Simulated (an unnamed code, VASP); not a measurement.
# ZrSiS in two plane-wave programs, part 2 of 2

One calculation is typed for both programs; each brings its own data sets and cutoff. How far apart do they land?

VASP 6.6.1 and the unnamed code.

So far. Step 2 (VASP: single point, PBEsol): The run ends at a pressure of -2.36 GPa, with forces up to 0.23 eV/Å. Step 3 (unnamed code: single point, PBEsol): The run ends at a pressure of -2.43 GPa, with forces up to 0.23 eV/Å.

## (6) the unnamed code: zone-centre phonons, PBE

Level of this step: the unnamed code beside VASP: Kohn-Sham DFT, plane waves, PBE (unnamed code).

Second derivatives magnify differences that forces hide, and they need a tight electronic threshold. The cell compared in this pair holds 102.83 Å³, against 101.17 Å³ for the pair before.

input.yaml reads:

```yaml
crystal:
  lattice:
    - [3.5492403308, 0.0, 0.0]
    - [0.0, 3.5492403308, 0.0]
    - [0.0, 0.0, 8.1629985795]
  atoms:
    - { symbol: Zr, position: [0.5, 0.0, 0.7316397968] }
    - { symbol: Zr, position: [0.0, 0.5, 0.2683602032] }
    - { symbol: S, position: [0.5, 0.0, 0.3778766408] }
    - { symbol: S, position: [0.0, 0.5, 0.6221233592] }
    - { symbol: Si, position: [0.5, 0.5, 0.0] }
    - { symbol: Si, position: [0.0, 0.0, 0.0] }
hamiltonian:
  xc: pbe
  pseudopotentials: { kind: paw }
kpoints:
  mp_grid: { grid: [8, 8, 4] }
scf:
  occupations: { method: gaussian, width: 0.05 }
phonons:
  method: dfpt
  qpoints: [[0, 0, 0]]
```

Run with:

```sh
$ dft run input.yaml --threads 4 --pin off --max-ram 9216MiB --backend cpu --events-out ev --progress --plain --runs-dir out
```

Numbers of over 12 decimals in the logs are rounded to 6 here.

Output:

```text
zone centre: on kpoints.mp_grid the ground state, and the responses unless they are solved on pairs of k-points, stand on 75 of the mesh's 256 k-points, reduced under 4 symmetry operations, with k and −k counted as one. Each operation leaves every solved displacement unchanged or reverses it
[...]
Crystal: 6 atoms, lattice volume = 102.830 Å³
[...]
non-analytic LO–TO correction: not included (Born effective charges unavailable; polar crystals: no LO–TO splitting at Γ)
--- Phonons (arbitrary-q DFPT): 1 explicit q-point ---
  q = [0, 0, 0] (of the zone-centre solve; hermiticity 5.81e-7, symmetrization 7.51e-15): -0.00 -0.00 0.00 129.04 129.04 189.92 189.92 190.86 258.03 272.35 272.35 288.09 303.82 305.26 305.26 333.24 339.03 339.03
  sum rule: each row above includes the acoustic sum rule's correction from the zone centre's row sums; it moved no ω² by more than (0.85 cm⁻¹)²
[key lines of the parts left out:]
SCF converged after 9 iterations
Free energy (F): -11450.804662 eV
Fermi energy:    12.651625 eV
```

Wall time 36 s (4 threads of Arm Neoverse V1, shared host); peak memory 1.1 GiB.

## (7) VASP: zone-centre phonons, PBE

The same cell, functional, mesh and smearing now go to VASP, with its own data sets and cutoff.

INCAR reads:

```
SYSTEM = ZrSiS
PREC = Accurate
ENCUT = 450
EDIFF = 1E-08
NELM = 100
ISMEAR = 0
SIGMA = 0.05
LREAL = .FALSE.
ALGO = Normal
GGA = PE
NBANDS = 28
LASPH = .TRUE.
LORBIT = 11
LWAVE = .FALSE.
LCHARG = .FALSE.
KPAR = 8
IBRION = 6
NFREE = 2
POTIM = 0.015
NSW = 1
ISIF = 2
```

POSCAR reads:

```
ZrSiS
1.0
    3.5492403308      0.0000000000      0.0000000000
    0.0000000000      3.5492403308      0.0000000000
    0.0000000000      0.0000000000      8.1629985795
Zr S Si
2 2 2
Direct
    0.5000000000      0.0000000000      0.7316397968
    0.0000000000      0.5000000000      0.2683602032
    0.5000000000      0.0000000000      0.3778766408
    0.0000000000      0.5000000000      0.6221233592
    0.5000000000      0.5000000000      0.0000000000
    0.0000000000      0.0000000000      0.0000000000
```

KPOINTS reads:

```
Automatic mesh
0
Gamma
8 8 4
0 0 0
```

PAW data sets: Zr_sv, S and Si (PBE family, release 64).

Run with:

```sh
$ mpirun -np 8 vasp_std
```

Output:

```text
[banner, memory and clock lines left out]
running    8 mpi-ranks, on    1 nodes
[...]
[... a notice as in an earlier step ...]

 LDA part: xc-table for (Slater+PW92), standard interpolation
 POSCAR, INCAR and KPOINTS ok, starting setup
[...]
entering main loop
       N       E                     dE             d eps       ncg     rms          rms(c)
DAV:   1     0.304853481225E+03    0.30485E+03   -0.20471E+04  2520   0.132E+03
DAV:   2    -0.203691969286E+02   -0.32522E+03   -0.31864E+03  3076   0.349E+02
DAV:   3    -0.450374072440E+02   -0.24668E+02   -0.24466E+02  4148   0.779E+01
DAV:   4    -0.464584781544E+02   -0.14211E+01   -0.14189E+01  3632   0.174E+01
[...]
DAV:  16    -0.434923623312E+02    0.53811E-07   -0.64520E-09  1864   0.474E-04    0.187E-04
DAV:  17    -0.434923623538E+02   -0.22556E-07   -0.10460E-09  1796   0.221E-04    0.749E-05
DAV:  18    -0.434923623543E+02   -0.54342E-09   -0.23085E-10  1736   0.934E-05
   1 F= -.43492362E+02 E0= -.43491798E+02  d E =-.112791E-02
[... from here on, the cycles between the ionic steps are left out ...]
   2 F= -.43491283E+02 E0= -.43490719E+02  d E =-.112663E-02
   5 F= -.43490831E+02 E0= -.43490221E+02  d E =-.121950E-02
   6 F= -.43491466E+02 E0= -.43490903E+02  d E =-.112650E-02
   7 F= -.43491466E+02 E0= -.43490903E+02  d E =-.112649E-02
   8 F= -.43491500E+02 E0= -.43490964E+02  d E =-.107198E-02
   9 F= -.43491557E+02 E0= -.43490963E+02  d E =-.118910E-02
  10 F= -.43491535E+02 E0= -.43490973E+02  d E =-.112477E-02
  11 F= -.43491535E+02 E0= -.43490973E+02  d E =-.112475E-02
  12 F= -.43491312E+02 E0= -.43490748E+02  d E =-.112870E-02
  13 F= -.43491312E+02 E0= -.43490748E+02  d E =-.112871E-02
 Finite differences progress:
  Degree of freedom:   6/  6
  Displacement:        2/  2
  Total:              12/ 12
```

Parts of OUTCAR (step 7):

```text
  FREE ENERGIE OF THE ION-ELECTRON SYSTEM (eV)
  ---------------------------------------------------
  free  energy   TOTEN  =       -43.4913119559 eV

  energy  without entropy=      -43.4901832437  energy(sigma->0) =      -43.49074760

[... 2 further parts left out ...]
[key lines of the parts left out:]
E-fermi :   9.7640
```

The last energy, forces, stress and levels in OUTCAR belong to the last displaced cell, not to the cell of POSCAR.

## (8) Side by side

What differs besides the data sets and the points named for the pairs above, as far as they apply: the cutoff is 420 eV in the unnamed code and 450 eV in VASP; VASP uses finite displacements, the unnamed code perturbation theory. Total energies have different zeros and are not compared.

The two programs side by side:

```csv
quantity,unnamed code,VASP,difference
mode 4 to 5 (cm⁻¹),129.0,129.0,+0.03 %
mode 6 to 7 (cm⁻¹),189.9,190.0,-0.06 %
mode 8 (cm⁻¹),190.9,191.0,-0.07 %
mode 9 (cm⁻¹),258.0,258.0,+0.02 %
mode 10 to 11 (cm⁻¹),272.4,272.7,-0.12 %
mode 12 (cm⁻¹),288.1,288.1,-0.01 %
mode 13 (cm⁻¹),303.8,304.1,-0.08 %
mode 14 to 15 (cm⁻¹),305.3,305.4,-0.03 %
mode 16 (cm⁻¹),333.2,333.5,-0.07 %
mode 17 to 18 (cm⁻¹),339.0,338.4,+0.19 %
```

## (9) Outcome

| Item | Value |
| --- | --- |
| r.m.s. force difference (single point, PBEsol) | 1.0 meV/Å |
| difference in mode 17 to 18 (zone-centre phonons, PBE) | 0.19 % |

In words: The r.m.s. force difference is 1.0 meV/Å (single point, PBEsol), within the 12 meV/Å picked in this series as the mark of a large difference. For single point, PBEsol: the unnamed code's all-electron LAPW method cuts the r.m.s. force difference from 1.0 to 0.64 meV/Å; whether that points to the cause isn't shown, since only the unnamed code's side was varied. The all-electron run, which needs no data set, lies 0.64 meV/Å from VASP, against 1.0 for the unnamed code's PAW result. 1 further run on this material is not shown. How closely two codes agree says nothing of how well the functional describes the real material.

[Lines on the potential files, build, host, timing and source positions are cut from VASP's logs without a mark.]

[Logs are printed without paths, hosts, clocks, repeated set-up lines and the standing remarks that a program may print on its own settings, such as how far it seeks lower states.]

[Hosts, paths, dates, database ids (printed as entryN), source tags and the programs' standing remarks are cut or masked in the printed files.]
